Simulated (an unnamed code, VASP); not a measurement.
# MnSe: VASP beside the unnamed code, part 2 of 2

Aim: how closely do two programs agree when they are given the same cell, functional and k mesh? The cell is taken from a series of runs on this material, whose earlier steps may have relaxed, scaled, displaced or heated it; both programs get it as it stands.

VASP 6.6.1 and the unnamed code.

So far: Set-up; the unnamed code: single point, r2SCAN0.

## 3. VASP: single point, r2SCAN0

Level of this step: r2SCAN0, spin-polarised from an antiferromagnetic start; plane waves and PAW (Mn_pv, Se) (VASP).

The same cell, functional, mesh and smearing now go to VASP, with its own data sets.

Lines of VASP's logs that name or quote its potential files are left out.

The run reads the wave functions of an earlier VASP run, which isn't shown here.

The input, INCAR:

```
SYSTEM = MnSe
PREC = Accurate
ENCUT = 400
EDIFF = 1E-06
NELM = 100
ISMEAR = -1
SIGMA = 0.05
LREAL = .FALSE.
ALGO = Normal
LHFCALC = .TRUE.
AEXX = 0.25
METAGGA = R2SCAN
LASPH = .TRUE.
NBANDS = 27
ISPIN = 2
MAGMOM = 4.43 -4.43 0.02 -0.02
LMAXMIX = 4
PRECFOCK = Fast
LORBIT = 11
LWAVE = .FALSE.
LCHARG = .FALSE.
KPAR = 16
ISIF = 2
```

The input, POSCAR:

```
MnSe
1.0
    0.0000000000     -2.9100000000     -2.9100000000
   -2.9100000000      0.0000000000     -2.9100000000
    2.9100000000      2.9100000000     -5.8200000000
Mn Se
2 2
Direct
    0.5000000000      0.5000000000      0.5000000000
    0.0000000000      0.0000000000      0.0000000000
    0.1250000000      0.1250000000      0.6250000000
    0.6250000000      0.6250000000      0.1250000000
```

The input, KPOINTS:

```
Automatic mesh
0
Gamma
6 6 6
0 0 0
```

The projector-augmented-wave data sets are Mn_pv and Se (PBE family, release 64).

Command:

```console
> mpirun -np 16 vasp_std
```

Numbers of over 12 decimals in the logs are rounded to 6 here.

Output:

```text
[banner, memory and clock lines left out]
running   16 mpi-ranks, on    1 nodes
 distrk:  each k-point on    1 cores,   16 groups
 distr:  one band on    1 cores,    1 groups

 POSCAR found type information on POSCAR MnSe
 POSCAR found :  2 types and       4 ions
|                                                                             |
|           W    W    AA    RRRRR   N    N  II  N    N   GGGG   !!!           |
|           W    W   A  A   R    R  NN   N  II  NN   N  G    G  !!!           |
|           W    W  A    A  R    R  N N  N  II  N N  N  G       !!!           |
|           W WW W  AAAAAA  RRRRR   N  N N  II  N  N N  G  GGG   !            |
|           WW  WW  A    A  R   R   N   NN  II  N   NN  G    G                |
|           W    W  A    A  R    R  N    N  II  N    N   GGGG   !!!           |
|                                                                             |
|     For optimal performance we recommend to set                             |
|       NCORE = 2 up to number-of-cores-per-socket                            |
|     NCORE specifies how many cores store one orbital (NPAR=cpu/NCORE).      |
|     This setting can greatly improve the performance of VASP for DFT.       |
|     The default, NCORE=1 might be grossly inefficient on modern             |
|     multi-core architectures or massively parallel machines. Do your        |
|     Unfortunately you need to use the default for GW and RPA                |
|     calculations (for HF NCORE is supported but not extensively tested      |
|     yet).                                                                   |
|                                                                             |

|                                                                             |
|               ----> ADVICE to this user running VASP <----                  |
|                                                                             |
|     You enforced a specific xc type in the INCAR file but a different       |
|     [... a line on the potential file left out ...]
|     I HOPE YOU KNOW WHAT YOU ARE DOING!                                     |
|                                                                             |

 LDA part: xc-table for (None), standard interpolation
 found WAVECAR, reading the header
 POSCAR, INCAR and KPOINTS ok, starting setup
 FFT: planning ... GRIDC
 FFT: planning ... GRID_SOFT
 FFT: planning ... GRID
 reading WAVECAR
 the WAVECAR file was read successfully
 initial charge from wavefunction
 entering main loop
       N       E                     dE             d eps       ncg     rms          rms(c)
DAV:   1    -0.691995015847E+02   -0.69200E+02   -0.57680E+00  4092   0.244E+01    0.602E+00
DAV:   2    -0.694938548451E+02   -0.29435E+00   -0.10941E+00  4060   0.782E+00    0.453E+00
DAV:   3    -0.695153829727E+02   -0.21528E-01   -0.13209E-01  4104   0.238E+00    0.265E+00
DAV:   4    -0.695155925178E+02   -0.20955E-03   -0.11306E-02  4138   0.712E-01    0.156E+00
DAV:   5    -0.695150900071E+02    0.50251E-03   -0.30824E-03  3756   0.407E-01    0.875E-01
DAV:   6    -0.695151148530E+02   -0.24846E-04   -0.36690E-04  3826   0.150E-01    0.514E-01
DAV:   7    -0.695149980988E+02    0.11675E-03   -0.15079E-04  3858   0.926E-02    0.293E-01
DAV:   8    -0.695150054860E+02   -0.73872E-05   -0.26187E-05  4109   0.394E-02    0.167E-01
DAV:   9    -0.695149820413E+02    0.23445E-04   -0.12076E-05  3952   0.282E-02    0.954E-02
DAV:  10    -0.695149889998E+02   -0.69585E-05   -0.35493E-06  4150   0.145E-02    0.548E-02
DAV:  11    -0.695149824133E+02    0.65865E-05   -0.15125E-06  2668   0.106E-02    0.320E-02
DAV:  12    -0.695149860120E+02   -0.35986E-05   -0.59251E-07  2119   0.656E-03    0.184E-02
DAV:  13    -0.695149833749E+02    0.26370E-05   -0.26495E-07  1935   0.476E-03    0.110E-02
DAV:  14    -0.695149853238E+02   -0.19489E-05   -0.96154E-08  1884   0.274E-03    0.657E-03
DAV:  15    -0.695149842448E+02    0.10790E-05   -0.46864E-08  1866   0.203E-03    0.404E-03
DAV:  16    -0.695149851253E+02   -0.88053E-06   -0.16291E-08  1827   0.118E-03
   1 F= -.69514985E+02 E0= -.69514985E+02  d E =-.217675E-10  mag=     0.0000
```

Parts of OUTCAR (step 3):

```text
ion  position               nearest neighbor table
   1  0.500  0.500  0.500-   3 2.52   3 2.52   3 2.52   4 2.52
   2  0.000  0.000  0.000-   4 2.52   4 2.52   3 2.52   4 2.52
   3  0.125  0.125  0.625-   1 2.52   2 2.52   1 2.52   1 2.52
   4  0.625  0.625  0.125-   1 2.52   2 2.52   2 2.52   2 2.52

  LATTYP: Found a trigonal (rhomboedric) cell.
 ALAT       =     7.1280151515
 COS(alpha) =     0.8333333333

 Subroutine GETGRP returns: Found  6 space group operations
 (whereof  6 operations were pure point group operations)

The static configuration has the point symmetry C_3v.

 Found     32 irreducible k-points:

   k-points           NKPTS =     32   k-points in BZ     NKDIM =    216   number of bands    NBANDS=     27

   dimension x,y,z NGX =    28 NGY =   28 NGZ =   48
   dimension x,y,z NGXF=    56 NGYF=   56 NGZF=   96

   ENCUT  =  400.0 eV  29.40 Ry    5.42 a.u.   6.71  6.71 11.62*2*pi/ulx,y,z

   NELECT =      38.0000    total number of electrons

 k-points in reciprocal lattice and weights: Automatic mesh
   0.00000000  0.00000000  0.00000000       0.005
   0.16666667  0.00000000  0.00000000       0.028
   0.33333333  0.00000000  0.00000000       0.028
   0.50000000  0.00000000 -0.00000000       0.014
   0.16666667  0.16666667 -0.00000000       0.028
   0.33333333  0.16666667  0.00000000       0.056
   0.50000000  0.16666667 -0.00000000       0.056
  -0.33333333  0.16666667  0.00000000       0.056
  -0.16666667  0.16666667  0.00000000       0.028
[...]
-0.16666667 -0.16666667  0.33333333       0.028
   0.00000000  0.00000000  0.50000000       0.005

  exchange ACFDT corr.  =         0.00000000  see jH, gK, PRB 81, 115126

 average (electrostatic) potential at core
       1 -68.0023       2 -68.0023       3 -53.4213       4 -53.4213

 E-fermi :   3.1472

 spin component 1
 k-point     1 :       0.0000    0.0000    0.0000
  band No.  band energies     occupation
    ...
     15      -0.0255      1.00000
     16      -0.0255      1.00000
     17       1.2759      1.00000
     18       2.0266      1.00000
     19       2.0267      1.00000
     20       5.7126      0.00000
     21       7.3336      0.00000
     22       7.3338      0.00000
     23       7.5531      0.00000
     24       8.9459      0.00000
    ...

 k-point     2 :       0.1667    0.0000    0.0000
  band No.  band energies     occupation
    ...
     15      -0.6132      1.00000
     16      -0.0849      1.00000
     17       0.7541      1.00000
     18       1.1741      1.00000
     19       1.6573      1.00000
     20       6.7935      0.00000
     21       7.0411      0.00000
     22       7.3928      0.00000
     23       7.8497      0.00000
     24       8.6281      0.00000
    ...

 k-point     3 :       0.3333    0.0000    0.0000
  band No.  band energies     occupation
    ...
     15      -1.3658      1.00000
     16      -0.7625      1.00000
     17      -0.2285      1.00000
     18       0.5828      1.00000
     19       1.0108      1.00000
     20       6.5817      0.00000
     21       7.3192      0.00000
     22       7.5432      0.00000
     23       7.7345      0.00000
     24       8.2585      0.00000
    ...

 k-point     4 :       0.5000    0.0000   -0.0000
  band No.  band energies     occupation
    ...
     15      -1.6107      1.00000
     16      -0.7672      1.00000
     17      -0.3275      1.00000
     18      -0.0423      1.00000
     19       0.7252      1.00000
     20       6.4811      0.00000
     21       7.1296      0.00000
     22       7.3322      0.00000
     23       7.7610      0.00000
     24       7.9231      0.00000
    ...

 k-point     5 :       0.1667    0.1667   -0.0000
  band No.  band energies     occupation
    ...
     15      -0.5992      1.00000
     16      -0.1084      1.00000
     17       0.6382      1.00000
     18       1.2662      1.00000
     19       1.6913      1.00000
     20       6.7592      0.00000
     21       7.1464      0.00000
     22       7.3295      0.00000
     23       7.6864      0.00000
     24       8.5748      0.00000
    ...

 k-point     6 :       0.3333    0.1667    0.0000
  band No.  band energies     occupation
    ...
     15      -1.1753      1.00000
     16      -0.5032      1.00000
     17      -0.1367      1.00000
     18       0.6360      1.00000
     19       1.1450      1.00000
     20       6.7022      0.00000
     21       7.2819      0.00000
     22       7.5684      0.00000
     23       7.7413      0.00000
     24       8.2478      0.00000
    ...

  Total        1.6433035      1.6433035      1.6433035     -0.2812510      0.2812510      0.2812510
  in kB       26.7109546     26.7109546     26.7109546     -4.5715730      4.5715730      4.5715730
  external PRESSURE =      26.7109546 kB  Pullay stress =       0.0000000 kB

  energy-cutoff  :      400.00
  volume of cell :       98.57
      direct lattice vectors                 reciprocal lattice vectors
     0.000000000 -2.910000000 -2.910000000     0.085910653 -0.257731959 -0.085910653
    -2.910000000  0.000000000 -2.910000000    -0.257731959  0.085910653 -0.085910653
     2.910000000  2.910000000 -5.820000000     0.085910653  0.085910653 -0.085910653

 POSITION                                       TOTAL-FORCE (eV/Angst)
 -----------------------------------------------------------------------------------
      0.00000      0.00000     -5.82000        -0.050489     -0.050489      0.050489
      0.00000      0.00000      0.00000        -0.050489     -0.050489      0.050489
      1.45500      1.45500     -4.36500         0.050489      0.050489     -0.050489
     -1.45500     -1.45500     -4.36500         0.050489      0.050489     -0.050489
 -----------------------------------------------------------------------------------
    total drift:                                0.000430      0.000390     -0.000734

  FREE ENERGIE OF THE ION-ELECTRON SYSTEM (eV)
  ---------------------------------------------------
  free  energy   TOTEN  =       -69.5149851253 eV

  energy  without entropy=      -69.5149851253  energy(sigma->0) =      -69.51498513

 total charge
# of ion       s       p       d       tot
------------------------------------------
    1        0.270   6.206   4.870  11.346
    2        0.270   6.206   4.870  11.346
    3        1.435   2.592   0.024   4.051
    4        1.435   2.592   0.024   4.051
--------------------------------------------------
tot          3.410  17.596   9.788  30.794

 magnetization (x)
# of ion       s       p       d       tot
------------------------------------------
    1        0.035   0.046   4.440   4.520
    2       -0.035  -0.046  -4.440  -4.520
    3        0.004   0.007   0.008   0.018
    4       -0.004  -0.007  -0.008  -0.018
--------------------------------------------------
tot          0.000   0.000   0.000   0.000

[... 1 further part left out ...]
```

The magnetic state follows from one typed start and may not be the lowest.

## 4. Comparison

Known differences besides the potentials themselves: exact exchange at q = 0 is treated differently, which shows on coarse meshes; VASP keeps PBE cores, the unnamed code makes them for the functional; the data sets hold 62 valence electrons in the unnamed code (on its default PAW (the set named soft_2) files) and 38 in VASP; the cutoff is 500 eV in the unnamed code and 400 eV in VASP; VASP takes a coarser grid for exact exchange (PRECFOCK = Fast); site moments are counted in spheres of each program's own size. Total energies have different zeros and are not compared.

Both answers:

```
              quantity  unnamed  VASP  difference
gap on the k mesh (eV)   3.680  3.686      -0.006
    moment on Mn1 (μB)    4.43   4.52       -0.09
    moment on Mn2 (μB)   -4.43  -4.52       +0.09
```

A gap on the mesh is an upper bound, since the band edges may lie between its points.

## 5. Summary of results

```json
{"difference in gap on the k mesh (single point, r2SCAN0)": "-0.0061 eV"}
```

What this shows: The difference in gap on the k mesh is -0.0061 eV (single point, r2SCAN0), within the 0.08 eV picked in this series as the mark of a large difference. The data sets hold unlike numbers of valence electrons (62 in the unnamed code and 38 in VASP), so part of the differences may come from the potentials. Such differences can come from data sets, numerical settings and the points named under the comparisons, not from the functional's error against experiment.

[Lines on the potential files, build, host, timing and source positions are cut from VASP's logs without a mark.]

[Logs are printed without paths, hosts, clocks, repeated set-up lines and the standing remarks that a program may print on its own settings, such as how far it seeks lower states.]

[Hosts, paths, dates, database ids (printed as entryN), source tags and the programs' standing remarks are cut or masked in the printed files.]

[VASP runs that did not converge can be left out without a line of their own.]
